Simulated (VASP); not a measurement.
# Si (I4/mmm) in VASP: notebook, part 2 of 2

VASP 6.6.1. Earlier steps stand in the parts before.

## (5) Single point, PBEsol (strain +0.015 along x and y, +0.000 along z)

INCAR reads:

```
SYSTEM = Si
ALGO = Normal
EDIFF = 1E-6
ENCUT = 520
GGA = PS
ISIF = 2
ISMEAR = 0
LASPH = .True.
LCHARG = .False.
LREAL = .False.
LWAVE = .False.
NBANDS = 8
NELM = 60
PREC = Accurate
SIGMA = 0.15
```

KPOINTS reads:

```
k-points
0
Gamma
  22 22 22
  0 0 0
```

POSCAR reads:

```
Si
1.0
   -1.6513186540      1.6513186540      1.3203298500
    1.6513186540     -1.6513186540      1.3203298500
    1.6513186540      1.6513186540     -1.3203298500
Si
1
Direct
    0.0000000000      0.0000000000      0.0000000000
```

Potentials or basis: VASP PAW PBE potentials, release 64 (Si).

Run with:

```bash
> cat potpaw_PBE.64/Si/POTCAR > POTCAR
> mpirun -np 1 vasp_std > vasp.out
```

OUTCAR:

```text
SYSTEM = Si
   EDIFF = 1E-6
   ENCUT = 520
   GGA = PS
   ISIF = 2
   ISMEAR = 0
   LASPH = .True.
   LREAL = .False.
   NELM = 60
   PREC = Accurate

 ion  position               nearest neighbor table
   1  0.000  0.000  0.000-

  LATTYP: Found a body centered tetragonal cell.
 ALAT       =     3.3026373080
 C/A-ratio  =     0.7995609126

  Lattice vectors:

 A1 = (  -1.6513186540,   1.6513186540,   1.3203298500)
 A2 = (   1.6513186540,  -1.6513186540,   1.3203298500)
 A3 = (   1.6513186540,   1.6513186540,  -1.3203298500)

Analysis of symmetry for initial positions (statically):
=====================================================================
 Subroutine PRICEL returns:
 Original cell was already a primitive cell.

 Routine SETGRP: Setting up the symmetry group for a
 body centered tetragonal supercell.

 Subroutine GETGRP returns: Found 16 space group operations
 (whereof 16 operations were pure point group operations)
 out of a pool of 16 trial point group operations.

The static configuration has the point symmetry D_4h.

Analysis of symmetry for dynamics (positions and initial velocities):
=====================================================================
 Subroutine PRICEL returns:
 Original cell was already a primitive cell.

 Routine SETGRP: Setting up the symmetry group for a
 body centered tetragonal supercell.

 Subroutine GETGRP returns: Found 16 space group operations
 (whereof 16 operations were pure point group operations)
 out of a pool of 16 trial point group operations.

The dynamic configuration has the point symmetry D_4h.

 Subroutine INISYM returns: Found 16 space group operations
 (whereof 16 operations are pure point group operations),
 and found     1 'primitive' translations

----------------------------------------------------------------------------------------

                                     Primitive cell

  volume of cell :      14.4014

  direct lattice vectors                    reciprocal lattice vectors
    -1.651318654  1.651318654  1.320329850     0.000000000  0.302788319  0.378693249
     1.651318654 -1.651318654  1.320329850     0.302788319  0.000000000  0.378693249
     1.651318654  1.651318654 -1.320329850     0.302788319  0.302788319  0.000000000

  length of vectors
     2.682718306  2.682718306  2.682718306     0.484860127  0.484860127  0.428207348

  position of ions in fractional coordinates (direct lattice)
     0.000000000  0.000000000  0.000000000

  ion indices of the primitive-cell ions
   primitive index   ion index
                 1           1

----------------------------------------------------------------------------------------

 KPOINTS: k-points

Automatic generation of k-mesh.
 Grid dimensions read from file:
 generate k-points for:   22   22   22

 Generating k-lattice:

  Cartesian coordinates                     Fractional coordinates (reciprocal lattice)
     0.000000000  0.013763105  0.017213329     0.045454545  0.000000000 -0.000000000
     0.013763105  0.000000000  0.017213329     0.000000000  0.045454545 -0.000000000
     0.013763105  0.013763105  0.000000000     0.000000000  0.000000000  0.045454545

  Length of vectors
     0.022039097  0.022039097  0.019463970

  Shift w.r.t. Gamma in fractional coordinates (k-lattice)
     0.000000000  0.000000000  0.000000000

 Subroutine IBZKPT returns following result:
 ===========================================

 Found    834 irreducible k-points:

 Following reciprocal coordinates:
            Coordinates               Weight
  0.000000  0.000000  0.000000      1.000000
  0.045455 -0.000000  0.000000      8.000000
  0.090909 -0.000000  0.000000      8.000000
  0.136364  0.000000  0.000000      8.000000
  0.181818 -0.000000  0.000000      8.000000
  0.227273  0.000000  0.000000      8.000000
[... 16 lines left out ...]
  0.500000  0.045455 -0.000000     16.000000
 -0.454545  0.045455  0.000000     16.000000
 [... further k-points ...]
   k-points           NKPTS =    834   k-points in BZ     NKDIM =    834   number of bands    NBANDS=      8
   number of dos      NEDOS =    301   number of ions     NIONS =      1
   total plane-waves  NPLWV =   8000
   dimension x,y,z NGX =    20 NGY =   20 NGZ =   20
   dimension x,y,z NGXF=    40 NGYF=   40 NGZF=   40
   ions per type =               1
   NGX,Y,Z   is equivalent  to a cutoff of  12.39, 12.39, 12.39 a.u.
   NGXF,Y,Z  is equivalent  to a cutoff of  24.79, 24.79, 24.79 a.u.
 SYSTEM =  Si
   PREC   = accura    normal or accurate (medium, high low for compatibility)
   ISTART =      0    job   : 0-new  1-cont  2-samecut
   ICHARG =      2    charge: 1-file 2-atom 10-const
   ISPIN  =      1    spin polarized calculation?
   LNONCOLLINEAR =      F non collinear calculations
   LSORBIT =      F    spin-orbit coupling
   LASPH  =      T    aspherical Exc in radial PAW
   ENCUT  =  520.0 eV  38.22 Ry    6.18 a.u.   4.99  4.99  4.99*2*pi/ulx,y,z
   NELM   =     60;   NELMIN=  2; NELMDL= -5     # of ELM steps
   EDIFF  = 0.1E-05   stopping-criterion for ELM
   LREAL  =      F    real-space projection
   EDIFFG = 0.1E-04   stopping-criterion for IOM
   NSW    =      0    number of steps for IOM
   IBRION =     -1    ionic relax: 0-MD 1-quasi-New 2-CG
   NFREE  =      0    steps in history (QN), initial steepest desc. (CG)
   ISIF   =      2    stress and relaxation
   ISYM   =      2    0-nonsym 1-usesym 2-fastsym
   POTIM  = 0.5000    time-step for ionic-motion
   TEBEG  =    0.0;   TEEND  =   0.0 temperature during run
   PSTRESS=    0.0 pullay stress
   NELECT =       4.0000    total number of electrons
   NUPDOWN=      -1.0000    fix difference up-down
   EMIN   =  10.00;   EMAX   =-10.00  energy-range for DOS
   EFERMI =   0.00;   METHOD = LEGACY
   ISMEAR =     0;   SIGMA  =   0.15  broadening in eV -4-tet -1-fermi 0-gaus
   EFERMI_NEDOS =   21; number of points for ismear=-14 and -15
   IALGO  =     38    algorithm
   IMIX   =      4    mixing-type and parameters
     AMIX     =   0.40;   BMIX     =  1.00
     AMIX_MAG =   1.60;   BMIX_MAG =  1.00
  volume/ion in A,a.u.               =      14.40        97.19
  Fermi-wavevector in a.u.,A,eV,Ry     =   1.068137  2.018485 15.523099  1.140916
  Thomas-Fermi vector in A             =   2.203775
   LORBIT       =      0    0 simple, 1 ext, 2 COOP (PROOUT), +10 PAW based schemes
   GGA     = PS    functional components
   LHFCALC =     F    Hartree Fock is set to
   AEXX    =    0.0000 exact exchange contribution
   IVDW    =     0    specifies the selected vdW correction
   LEPSILON=     F    determine dielectric tensor
   LRPA    =     F    only Hartree local field effects (RPA)
 non-spin polarized calculation
 Gauss-broadening in eV      SIGMA  =   0.15
  energy-cutoff  :      520.00
  volume of cell :       14.40
 maximum number of plane-waves:       409
   NGX =  9   NGY =  9   NGZ =  9

 number of electron       4.0000000 magnetization

 Free energy of the ion-electron system (eV)
  ---------------------------------------------------
  ext. energy  EPLUGINS =         0.00000000
  ---------------------------------------------------
  free energy    TOTEN  =        -5.39336958 eV

  energy without entropy =       -5.38854803  energy(sigma->0) =       -5.39095880

 E-fermi :  10.1162     XC(G=0): -11.2532

 val. band max:       10.1046061777   @ k =  -0.2273  -0.2727   0.1364
 cond. band min:      10.1182083628   @ k =  -0.2273  -0.3182   0.0909
 fundamental gap:      0.0136021851
 Fermi energy:        10.1161928247

 k-point     1 :       0.0000    0.0000    0.0000
  band No.  band energies     occupation
      1      -4.3422      2.00000
      2      19.4634      0.00000
      3      19.7951      0.00000
      4      19.7951      0.00000
      5      22.7317      0.00000
      6      23.7916      0.00000
      7      25.4480      0.00000
      8      25.4480      0.00000
[... 243 lines left out ...]
 k-point    24 :      -0.4545    0.0455    0.0000
  band No.  band energies     occupation
      1       1.8256      2.00000
      2       6.6354      2.00000
      3      13.9519      0.00000
      4      15.9801      0.00000
      5      17.5256      0.00000
      6      20.1029      0.00000
      7      28.6255      0.00000
      8      31.3128      0.00000

 [... further k-points ...]

------------------------ aborting loop because EDIFF is reached ----------------------------------------

  FORCE on cell =-STRESS in cart. coord.  units (eV):
  Direction    XX          YY          ZZ          XY          YZ          ZX
  --------------------------------------------------------------------------------------
  -------------------------------------------------------------------------------------
  Total       -0.1725078     -0.1725078     -0.1021778      0.0000000      0.0000000      0.0000000
  in kB      -19.1917748    -19.1917748    -11.3674434      0.0000000      0.0000000      0.0000000
  external PRESSURE =     -16.5836643 kB  Pullay stress =       0.0000000 kB

 VOLUME and BASIS-vectors are now :
 -----------------------------------------------------------------------------
  energy-cutoff  :      520.00
  volume of cell :       14.40
      direct lattice vectors                 reciprocal lattice vectors
    -1.651318654  1.651318654  1.320329850     0.000000000  0.302788319  0.378693249
     1.651318654 -1.651318654  1.320329850     0.302788319  0.000000000  0.378693249
     1.651318654  1.651318654 -1.320329850     0.302788319  0.302788319  0.000000000

 POSITION                                       TOTAL-FORCE (eV/Angst)
 -----------------------------------------------------------------------------------
      0.00000      0.00000      0.00000         0.000000      0.000000      0.000000
 -----------------------------------------------------------------------------------
    total drift:                                0.000000      0.000000     -0.000000

  FREE ENERGIE OF THE ION-ELECTRON SYSTEM (eV)
  ---------------------------------------------------
  free  energy   TOTEN  =        -5.3933695779 eV

  energy  without entropy=       -5.3885480294  energy(sigma->0) =       -5.39095880
```

OSZICAR:

```text
N       E                     dE             d eps       ncg     rms          rms(c)
DAV:   1    -0.279590192989E+01   -0.27959E+01   -0.18213E+03 14360   0.383E+02
DAV:   2    -0.540196215690E+01   -0.26061E+01   -0.24612E+01 19792   0.306E+01
DAV:   3    -0.541683939858E+01   -0.14877E-01   -0.14824E-01 15160   0.243E+00
DAV:   4    -0.541685284462E+01   -0.13446E-04   -0.13447E-04 21672   0.809E-02
DAV:   5    -0.541685284613E+01   -0.15024E-08   -0.24494E-08 15384   0.635E-04    0.287E+00
DAV:   6    -0.540179550738E+01    0.15057E-01   -0.45840E-03 15496   0.288E-01    0.158E+00
DAV:   7    -0.539340753938E+01    0.83880E-02   -0.88599E-03 15800   0.400E-01    0.133E-01
DAV:   8    -0.539336942126E+01    0.38118E-04   -0.27389E-05 19832   0.408E-02    0.136E-02
DAV:   9    -0.539336957787E+01   -0.15661E-06   -0.20433E-07 16320   0.264E-03
   1 F= -.53933696E+01 E0= -.53909588E+01  d E =-.482155E-02
```

Wall time 26 s (1 thread of Intel Xeon 6975P-C, shared host); peak memory 0.19 GiB.

What came out:

| Property | Result |
| --- | --- |
| Free energy | -5.3934 eV |
| Pressure | -1.7 GPa |
| Band gap on the k mesh | zero (band 2 reaches 19.63 eV, above the bottom of band 3 at 6.57 eV) |

Stress tensor (GPa, compression positive):
```
-1.92  0.00  0.00
 0.00 -1.92  0.00
 0.00  0.00 -1.14
```

Levels at points of the mesh, in eV from the Fermi level:
```tsv
k point	band 1	band 2	band 3	band 4	band 5	band 6
(0.00, 0.00, 0.00)	-14.46	9.35	9.68	9.68	12.62	13.68
(0.50, 0.00, 0.00)	-6.26	-5.92	4.66	6.26	6.33	9.08
(0.50, 0.50, 0.00)	-8.52	-7.24	9.10	11.56	11.73	11.75
(0.50, 0.50, 0.50)	-2.44	-2.44	-1.78	1.20	4.47	6.82
```

Caveat: the cell differs from its parent crystal (strain +0.015 along x and y, +0.000 along z); the PAW data sets were made with another functional, which shifts forces and pressure a little.

## (6) Summary

```csv
cell,gap on the mesh (eV),pressure (GPa)
"a = 2.633 Å, angles 103.7, 103.7, 121.8°, 1 atom",none,4.6
"a = 2.623 Å, angles 104.7, 104.7, 119.6°, 1 atom",none,4.4
"a = 2.663 Å, angles 103.4, 103.4, 122.5°, 1 atom",none,1.5
"a = 2.683 Å, angles 104.0, 104.0, 121.0°, 1 atom",none,-1.7
```

Alike in all rows: task single point; level PBEsol; potentials or basis VASP PAW PBE potentials, release 64 (Si); no spin polarisation; k mesh 22 × 22 × 22; cutoff (eV) 520; smearing gaussian 0.15 eV.

Caveats: the PAW data sets were made with another functional, which shifts forces and pressure a little.

Total energies depend on the potentials used, so only differences within one code and one set of settings carry meaning.
